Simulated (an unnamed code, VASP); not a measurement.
# Cr2SbP in two plane-wave programs, part 2 of 3

Aim: how closely do two programs agree when they are given the same cell, functional and k mesh? The cell is invented: As first built, before any earlier steps moved the atoms (in the runner's words): it takes the Cr2SbAs structure with some of its atoms replaced by other elements, volume scaled by an estimate. It may not be a known or stable phase. The cell is taken from a series of VASP runs on this material, whose earlier steps may have relaxed, scaled or displaced it; both programs get it as it stands.

VASP 6.6.1 and the unnamed code.

So far: The starting structure; the unnamed code: band structure, r2SCAN with D3(BJ), DFT+U.

### Step 3. VASP: band structure, r2SCAN with D3(BJ), DFT+U

Level of this step: r2SCAN with D3(BJ), DFT+U (Cr d 6.2 eV), spin-polarised from a ferromagnetic start; plane waves and PAW (Sb, Cr_pv, P); invented cell (VASP).

The same cell, functional, mesh and smearing now go to VASP, with its own data sets and cutoff.

Lines of VASP's logs that name or quote its potential files are left out.

The input, INCAR:

```
SYSTEM = Cr2SbP
PREC = Accurate
ENCUT = 400
EDIFF = 1E-06
NELM = 100
ISMEAR = -1
SIGMA = 0.05
LREAL = .FALSE.
ALGO = Normal
METAGGA = R2SCAN
IVDW = 12
VDW_S6 = 1
VDW_S8 = 0.78981345
VDW_A1 = 0.49484001
VDW_A2 = 5.73083694
LASPH = .TRUE.
NBANDS = 38
ISPIN = 2
MAGMOM = -0.176 3.981 3.981 -0.478
LDAU = .TRUE.
LDAUTYPE = 2
LDAUL = -1 2 -1
LDAUU = 0 6.2 0
LDAUJ = 0 0 0
LDAUPRINT = 1
LMAXMIX = 4
LORBIT = 11
LWAVE = .FALSE.
LCHARG = .FALSE.
KPAR = 2
```

The input, POSCAR:

```
Cr2SbP
1.0
    3.5773215348     -0.0000000376      0.0000000000
   -1.7886603286      3.0980508534      0.0000000000
    0.0000000000      0.0000000000      7.1173283687
Sb Cr P
1 2 1
Direct
    0.0000000000      0.0000000000      0.0000000000
    0.6666666700      0.3333333300      0.7078437096
    0.6666666700      0.3333333300      0.2921562904
    0.3333333300      0.6666666700      0.5000000000
```

The input, KPOINTS:

```
Automatic mesh
0
Gamma
7 7 3
0 0 0
```

The input, KPOINTS_OPT:

```
Line mode
16
Line-mode
Reciprocal
  0.00000000   0.00000000   0.00000000 GAMMA
  0.50000000   0.00000000   0.00000000 M

  0.50000000   0.00000000   0.00000000 M
  0.33333333   0.33333333   0.00000000 K

  0.33333333   0.33333333   0.00000000 K
  0.00000000   0.00000000   0.00000000 GAMMA

  0.00000000   0.00000000   0.00000000 GAMMA
  0.00000000   0.00000000   0.50000000 A

  0.00000000   0.00000000   0.50000000 A
  0.50000000   0.00000000   0.50000000 L

  0.50000000   0.00000000   0.50000000 L
  0.33333333   0.33333333   0.50000000 H

  0.33333333   0.33333333   0.50000000 H
  0.00000000   0.00000000   0.50000000 A

  0.50000000   0.00000000   0.50000000 L
  0.50000000   0.00000000   0.00000000 M

  0.33333333   0.33333333   0.00000000 K
  0.33333333   0.33333333   0.50000000 H
```

Potentials, in the order of the species: Sb, Cr_pv and P (PBE family, release 64).

Command:

```bash
mpirun -np 2 vasp_std
```

Numbers of over 12 decimals in the logs are rounded to 6 here.

What it wrote:

```text
[banner, memory and clock lines left out]
running    2 mpi-ranks, on    1 nodes
 distrk:  each k-point on    1 cores,    2 groups
 distr:  one band on    1 cores,    1 groups

 POSCAR found type information on POSCAR SbCrP
 POSCAR found :  3 types and       4 ions
|                                                                             |
|               ----> ADVICE to this user running VASP <----                  |
|                                                                             |
|     You enforced a specific xc type in the INCAR file but a different       |
|     [... a line on the potential file left out ...]
|     I HOPE YOU KNOW WHAT YOU ARE DOING!                                     |
|                                                                             |

 LDA part: xc-table for (None), standard interpolation
 POSCAR, INCAR and KPOINTS ok, starting setup
 FFT: planning ... GRIDC
 FFT: planning ... GRID_SOFT
 FFT: planning ... GRID
 WAVECAR not read
 entering main loop
       N       E                     dE             d eps       ncg     rms          rms(c)
DAV:   1     0.268515418445E+03    0.26852E+03   -0.14920E+04  2536   0.732E+02
DAV:   2    -0.467750338092E+02   -0.31529E+03   -0.29929E+03  2530   0.262E+02
DAV:   3    -0.621548994427E+02   -0.15380E+02   -0.15111E+02  2948   0.661E+01
DAV:   4    -0.623751944584E+02   -0.22030E+00   -0.21793E+00  2954   0.800E+00
DAV:   5    -0.623794909319E+02   -0.42965E-02   -0.42919E-02  2772   0.116E+00    0.145E+01
DAV:   6    -0.594258354065E+02    0.29537E+01   -0.17916E+01  2644   0.334E+01    0.195E+01
DAV:   7    -0.595416523579E+02   -0.11582E+00   -0.24190E+00  2812   0.120E+01    0.770E+00
DAV:   8    -0.593373124691E+02    0.20434E+00   -0.80417E-01  3126   0.686E+00    0.358E+00
DAV:   9    -0.593998261894E+02   -0.62514E-01   -0.53103E-01  3068   0.440E+00    0.194E+00
DAV:  10    -0.593973832432E+02    0.24429E-02   -0.86817E-02  2680   0.224E+00    0.916E-01
DAV:  11    -0.593976885320E+02   -0.30529E-03   -0.17067E-02  3002   0.879E-01    0.425E-01
DAV:  12    -0.593998447182E+02   -0.21562E-02   -0.68877E-03  3096   0.378E-01    0.196E-01
DAV:  13    -0.594009485563E+02   -0.11038E-02   -0.18456E-03  2676   0.194E-01    0.127E-01
DAV:  14    -0.594011268283E+02   -0.17827E-03   -0.29440E-04  3096   0.105E-01    0.735E-02
DAV:  15    -0.594012171146E+02   -0.90286E-04   -0.18439E-04  2992   0.106E-01    0.341E-02
DAV:  16    -0.594012474951E+02   -0.30381E-04   -0.96630E-05  2806   0.467E-02    0.193E-02
DAV:  17    -0.594012714329E+02   -0.23938E-04   -0.24711E-05  2872   0.182E-02    0.723E-03
DAV:  18    -0.594012704964E+02    0.93652E-06   -0.17888E-06  2372   0.832E-03
   1 F= -.60391195E+02 E0= -.60385862E+02  d E =-.106653E-01  mag=     7.3061
 Start KPOINTS_OPT (optional k-point list driver)
k-point batch [1-16\144]
       N       E                     dE             ncg
DAV:   1    -0.348977542247E+03   -0.84481E+04     2600
DAV:   2    -0.527832542213E+04   -0.49293E+04     2512
DAV:   3    -0.552052950374E+04   -0.24220E+03     3110
DAV:   4    -0.552451260154E+04   -0.39831E+01     3018
DAV:   5    -0.552460710654E+04   -0.94505E-01     2720
DAV:   6    -0.552460952877E+04   -0.24222E-02     2938
DAV:   7    -0.552460963814E+04   -0.10938E-03     2878
DAV:   8    -0.552460964421E+04   -0.60647E-05     2774
DAV:   9    -0.552460964454E+04   -0.32912E-06     2194
[...]
k-point batch [129-144\144]
       N       E                     dE             ncg
DAV:   1    -0.494523896065E+03   -0.18287E+05     2632
DAV:   2    -0.535385729997E+04   -0.48593E+04     2564
DAV:   3    -0.559193199074E+04   -0.23807E+03     3106
DAV:   4    -0.559557130586E+04   -0.36393E+01     2948
DAV:   5    -0.559565125475E+04   -0.79949E-01     2632
DAV:   6    -0.559565336034E+04   -0.21056E-02     2816
DAV:   7    -0.559565345437E+04   -0.94026E-04     2572
DAV:   8    -0.559565345945E+04   -0.50813E-05     2506
DAV:   9    -0.559565345973E+04   -0.27993E-06     1924
```

From OUTCAR (step 3):

```text
ion  position               nearest neighbor table
   1  0.000  0.000  0.000-   2 2.93   3 2.93   2 2.93   3 2.93   2 2.93   3 2.93
   2  0.667  0.333  0.708-   4 2.54   4 2.54   4 2.54   1 2.93   1 2.93   1 2.93   3 2.96
   3  0.667  0.333  0.292-   4 2.54   4 2.54   4 2.54   1 2.93   1 2.93   1 2.93   2 2.96
   4  0.333  0.667  0.500-   2 2.54   3 2.54   2 2.54   3 2.54   2 2.54   3 2.54

  LATTYP: Found a hexagonal cell.
 ALAT       =     3.5773215348
 C/A-ratio  =     1.9895690951

 Subroutine GETGRP returns: Found 12 space group operations
 (whereof 12 operations were pure point group operations)

The static configuration has the point symmetry D_3h.

 Found     16 irreducible k-points:

   k-points           NKPTS =     16   k-points in BZ     NKDIM =     16   number of bands    NBANDS=     38

   dimension x,y,z NGX =    24 NGY =   24 NGZ =   48
   dimension x,y,z NGXF=    48 NGYF=   48 NGZF=   96

   ENCUT  =  400.0 eV  29.40 Ry    5.42 a.u.   5.83  5.83 11.61*2*pi/ulx,y,z

   NELECT =      34.0000    total number of electrons

 k-points in reciprocal lattice and weights: Automatic mesh
   0.00000000  0.00000000  0.00000000       0.007
   0.14285714  0.00000000  0.00000000       0.041
   0.28571429  0.00000000  0.00000000       0.041
   0.42857143  0.00000000  0.00000000       0.041
   0.14285714  0.14285714  0.00000000       0.041
   0.28571429  0.14285714  0.00000000       0.082
   0.42857143  0.14285714  0.00000000       0.041
   0.28571429  0.28571429  0.00000000       0.041
   0.00000000  0.00000000  0.33333333       0.014
[...]
0.42857143  0.14285714  0.33333333       0.082
   0.28571429  0.28571429  0.33333333       0.082

atom =   2  type =  2  l = 2

 onsite density matrix

spin component  1

  0.8504 -0.0000 -0.0000  0.0929  0.0000
 -0.0000  0.7376 -0.0000  0.0000  0.0929
 -0.0000 -0.0000  0.9132 -0.0000 -0.0000
  0.0929  0.0000 -0.0000  0.7376  0.0000
  0.0000  0.0929 -0.0000  0.0000  0.8504

spin component  2

  0.0257  0.0000 -0.0000 -0.0220  0.0000
  0.0000  0.0457  0.0000  0.0000 -0.0220
 -0.0000  0.0000  0.0151  0.0000 -0.0000
 -0.0220  0.0000  0.0000  0.0457 -0.0000
  0.0000 -0.0220 -0.0000 -0.0000  0.0257

 occupancies and eigenvectors

  o =  0.0115  v =  0.0000  0.0000  0.0000  0.0000  0.0000 -0.2843  0.5101  0.0000 -0.1834  0.7908      0.0000  0.0000  0.0000  0.0000  0.0000  0.0000  0.0000  0.0000  0.0000  0.0000
  o =  0.0115  v =  0.0000  0.0000  0.0000  0.0000  0.0000 -0.7908 -0.1834 -0.0000 -0.5101 -0.2843      0.0000  0.0000  0.0000  0.0000  0.0000  0.0000  0.0000  0.0000  0.0000  0.0000
  o =  0.0151  v =  0.0000  0.0000  0.0000  0.0000  0.0000  0.0000  0.0000 -1.0000  0.0000  0.0000      0.0000  0.0000  0.0000  0.0000  0.0000  0.0000  0.0000  0.0000  0.0000  0.0000
  o =  0.0599  v =  0.0000  0.0000  0.0000  0.0000  0.0000  0.1834  0.7908  0.0000 -0.2843 -0.5101      0.0000  0.0000  0.0000  0.0000  0.0000  0.0000  0.0000  0.0000  0.0000  0.0000
  o =  0.0599  v =  0.0000  0.0000  0.0000  0.0000  0.0000 -0.5101  0.2843  0.0000  0.7908 -0.1834      0.0000  0.0000  0.0000  0.0000  0.0000  0.0000  0.0000  0.0000  0.0000  0.0000
  o =  0.6853  v = -0.1659 -0.8201  0.0000  0.2948  0.4616  0.0000  0.0000  0.0000  0.0000  0.0000      0.0000  0.0000  0.0000  0.0000  0.0000  0.0000  0.0000  0.0000  0.0000  0.0000
  o =  0.6853  v = -0.4616  0.2948 -0.0000  0.8201 -0.1659  0.0000  0.0000  0.0000  0.0000  0.0000      0.0000  0.0000  0.0000  0.0000  0.0000  0.0000  0.0000  0.0000  0.0000  0.0000
  o =  0.9027  v =  0.2948 -0.4616 -0.0000  0.1659 -0.8201  0.0000  0.0000  0.0000  0.0000  0.0000      0.0000  0.0000  0.0000  0.0000  0.0000  0.0000  0.0000  0.0000  0.0000  0.0000
  o =  0.9027  v =  0.8201  0.1659  0.0000  0.4616  0.2948  0.0000  0.0000  0.0000  0.0000  0.0000      0.0000  0.0000  0.0000  0.0000  0.0000  0.0000  0.0000  0.0000  0.0000  0.0000
  o =  0.9132  v =  0.0000  0.0000 -1.0000  0.0000  0.0000  0.0000  0.0000  0.0000  0.0000  0.0000      0.0000  0.0000  0.0000  0.0000  0.0000  0.0000  0.0000  0.0000  0.0000  0.0000

atom =   3  type =  2  l = 2

 onsite density matrix

spin component  1

  0.8504  0.0000 -0.0000 -0.0929  0.0000
  0.0000  0.7376  0.0000  0.0000 -0.0929
 -0.0000  0.0000  0.9132  0.0000 -0.0000
 -0.0929  0.0000  0.0000  0.7376 -0.0000
  0.0000 -0.0929 -0.0000 -0.0000  0.8504

spin component  2

  0.0257 -0.0000 -0.0000  0.0220  0.0000
 -0.0000  0.0457 -0.0000  0.0000  0.0220
 -0.0000 -0.0000  0.0151 -0.0000 -0.0000
  0.0220  0.0000 -0.0000  0.0457  0.0000
  0.0000  0.0220 -0.0000  0.0000  0.0257

 occupancies and eigenvectors

  o =  0.0115  v =  0.0000  0.0000  0.0000  0.0000  0.0000 -0.2843 -0.5101  0.0000  0.1834  0.7908      0.0000  0.0000  0.0000  0.0000  0.0000  0.0000  0.0000  0.0000  0.0000  0.0000
  o =  0.0115  v =  0.0000  0.0000  0.0000  0.0000  0.0000 -0.7908  0.1834 -0.0000  0.5101 -0.2843      0.0000  0.0000  0.0000  0.0000  0.0000  0.0000  0.0000  0.0000  0.0000  0.0000
  o =  0.0151  v =  0.0000  0.0000  0.0000  0.0000  0.0000  0.0000 -0.0000 -1.0000 -0.0000  0.0000      0.0000  0.0000  0.0000  0.0000  0.0000  0.0000  0.0000  0.0000  0.0000  0.0000
  o =  0.0599  v =  0.0000  0.0000  0.0000  0.0000  0.0000  0.1834 -0.7908  0.0000  0.2843 -0.5101      0.0000  0.0000  0.0000  0.0000  0.0000  0.0000  0.0000  0.0000  0.0000  0.0000
  o =  0.0599  v =  0.0000  0.0000  0.0000  0.0000  0.0000 -0.5101 -0.2843  0.0000 -0.7908 -0.1834      0.0000  0.0000  0.0000  0.0000  0.0000  0.0000  0.0000  0.0000  0.0000  0.0000
  o =  0.6853  v = -0.1659  0.8201  0.0000 -0.2948  0.4616  0.0000  0.0000  0.0000  0.0000  0.0000      0.0000  0.0000  0.0000  0.0000  0.0000  0.0000  0.0000  0.0000  0.0000  0.0000
  o =  0.6853  v = -0.4616 -0.2948 -0.0000 -0.8201 -0.1659  0.0000  0.0000  0.0000  0.0000  0.0000      0.0000  0.0000  0.0000  0.0000  0.0000  0.0000  0.0000  0.0000  0.0000  0.0000
  o =  0.9027  v =  0.2948  0.4616 -0.0000 -0.1659 -0.8201  0.0000  0.0000  0.0000  0.0000  0.0000      0.0000  0.0000  0.0000  0.0000  0.0000  0.0000  0.0000  0.0000  0.0000  0.0000
  o =  0.9027  v =  0.8201 -0.1659  0.0000 -0.4616  0.2948  0.0000  0.0000  0.0000  0.0000  0.0000      0.0000  0.0000  0.0000  0.0000  0.0000  0.0000  0.0000  0.0000  0.0000  0.0000
  o =  0.9132  v =  0.0000 -0.0000 -1.0000 -0.0000  0.0000  0.0000  0.0000  0.0000  0.0000  0.0000      0.0000  0.0000  0.0000  0.0000  0.0000  0.0000  0.0000  0.0000  0.0000  0.0000

 average (electrostatic) potential at core
       1 -90.4747       2 -72.6582       3 -72.6582       4 -83.6078

 E-fermi :   7.2209

 spin component 1
 k-point     1 :       0.0000    0.0000    0.0000
  band No.  band energies     occupation
    ...
     15       3.9475      1.00000
     16       4.2503      1.00000
     17       4.2503      1.00000
     18       5.4697      1.00000
     19       5.4698      1.00000
     20       7.3035      0.16077
     21       9.6131      0.00000
     22       9.6131      0.00000
     23      10.1382      0.00000
     24      10.1587      0.00000
    ...

 k-point     2 :       0.1429    0.0000    0.0000
  band No.  band energies     occupation
    ...
     15       3.9654      1.00000
     16       4.1572      1.00000
     17       4.1633      1.00000
     18       5.1376      1.00000
     19       5.4710      1.00000
     20       7.9032      0.00000
     21       8.0149      0.00000
     22       9.1156      0.00000
     23       9.6630      0.00000
     24      10.1533      0.00000
    ...

 k-point     3 :       0.2857    0.0000    0.0000
  band No.  band energies     occupation
    ...
     16       4.0045      1.00000
     17       4.1367      1.00000
     18       4.7638      1.00000
     19       5.4933      1.00000
     20       5.7631      1.00000
     21       7.9418      0.00000
     22       8.0648      0.00000
     23       8.8016      0.00000
     24      10.1516      0.00000
     25      10.1537      0.00000
    ...

 k-point     4 :       0.4286    0.0000    0.0000
  band No.  band energies     occupation
    ...
     17       4.4039      1.00000
     18       4.6806      1.00000
     19       4.9375      1.00000
     20       5.5395      1.00000
     21       7.0427      0.97243
     22       7.2560      0.33119
     23       8.1525      0.00000
     24      10.1534      0.00000
     25      10.1597      0.00000
     26      10.4693      0.00000
    ...

 k-point     5 :       0.1429    0.1429    0.0000
  band No.  band energies     occupation
    ...
     16       3.9962      1.00000
     17       4.1687      1.00000
     18       4.8397      1.00000
     19       5.4911      1.00000
     20       6.5465      1.00000
     21       7.4253      0.01650
     22       8.6519      0.00000
     23       9.4211      0.00000
     24       9.4706      0.00000
     25      10.1532      0.00000
    ...

 k-point     6 :       0.2857    0.1429    0.0000
  band No.  band energies     occupation
    ...
     17       4.3385      1.00000
     18       4.6580      1.00000
     19       5.1110      1.00000
     20       5.6624      1.00000
     21       6.3477      1.00000
     22       7.8418      0.00000
     23       8.8633      0.00000
     24       9.0822      0.00000
     25      10.1423      0.00000
     26      10.1565      0.00000
    ...

 Edisp (eV)   -0.98992

  Total      -0.01290    -0.01290     0.03220    -0.00000     0.00000    -0.00000
  in kB      -0.26204    -0.26204     0.65402    -0.00000     0.00000    -0.00000
  external pressure =        0.04 kB  Pullay stress =        0.00 kB

  energy-cutoff  :      400.00
  volume of cell :       78.88
      direct lattice vectors                 reciprocal lattice vectors
     3.577321535 -0.000000038  0.000000000     0.279538754  0.161391760  0.000000000
    -1.788660329  3.098050853  0.000000000     0.000000003  0.322783600  0.000000000
     0.000000000  0.000000000  7.117328369     0.000000000  0.000000000  0.140502159

 POSITION                                       TOTAL-FORCE (eV/Angst)
 -----------------------------------------------------------------------------------
      0.00000      0.00000      0.00000         0.000000      0.000000      0.000000
      1.78866      1.03268      5.03796        -0.000000     -0.000000      0.000560
      1.78866      1.03268      2.07937        -0.000000     -0.000000     -0.000560
      0.00000      2.06537      3.55866         0.000000     -0.000000      0.000000
 -----------------------------------------------------------------------------------
    total drift:                               -0.000033      0.000022      0.000000

  FREE ENERGIE OF THE ION-ELECTRON SYSTEM (eV)
  ---------------------------------------------------
  free  energy   TOTEN  =       -60.3911948158 eV

  energy  without entropy=      -60.3805295373  energy(sigma->0) =      -60.38586218

 total charge
# of ion       s       p       d       tot
------------------------------------------
    1        1.158   1.263   0.028   2.450
    2        0.285   6.174   4.224  10.683
    3        0.285   6.174   4.224  10.683
    4        1.023   1.535   0.000   2.558
--------------------------------------------------
tot          2.750  15.146   8.477  26.373

 magnetization (x)
# of ion       s       p       d       tot
------------------------------------------
    1       -0.008  -0.172   0.005  -0.176
    2        0.044   0.021   3.916   3.981
    3        0.044   0.021   3.916   3.981
    4       -0.049  -0.429   0.000  -0.478
--------------------------------------------------
tot          0.031  -0.559   7.838   7.309

[... 6 further parts left out ...]
```

The magnetic state follows from one typed start and may not be the lowest. A U on the itinerant d states of such a compound is hard to justify; it moves the bands at the Fermi level and favours large moments.

### Step 4. Differences

Known differences besides the potentials themselves: U acts on the PAW sphere in VASP and on atomic orbitals in the unnamed code, so only states and trends compare; VASP keeps PBE cores, the unnamed code makes them for the functional; the data sets hold 48 valence electrons in the unnamed code (default PAW (the set named soft_2) files) and 34 in VASP; the cutoff is 500 eV in the unnamed code and 400 eV in VASP; site moments are counted in spheres of each program's own size. Total energies have different zeros and are not compared.

Compared:

| quantity | unnamed code | VASP | difference |
| --- | --- | --- | --- |
| pressure (GPa) | 2.90 | 0.00 | +2.90 |
| pressure without the unnamed code's Pulay correction (GPa) | 2.85 | 0.00 | +2.84 |
| total moment (μB) | 7.31 | 7.31 | 0.00 |
| moment on Cr2 (μB) | 3.82 | 3.98 | -0.16 |
| moment on Cr3 (μB) | 3.82 | 3.98 | -0.16 |
| moment on P4 (μB) | -0.69 | -0.48 | -0.21 |
| moment on Sb1 (μB) | -0.27 | -0.18 | -0.10 |

At this near-relaxed geometry the largest component of a force difference is 103 meV/Å. The unnamed code's pressure holds a Pulay correction of 0.06 GPa; VASP's holds none.

[end of part 2 of 3]

[Lines on the potential files, build, host, timing and source positions are cut from VASP's logs without a mark.]

[Logs are printed without paths, hosts, clocks, repeated set-up lines and the standing remarks that a program may print on its own settings, such as how far it seeks lower states.]

[Hosts, paths, dates, database ids (printed as entryN), source tags and the programs' standing remarks are cut or masked in the printed files.]
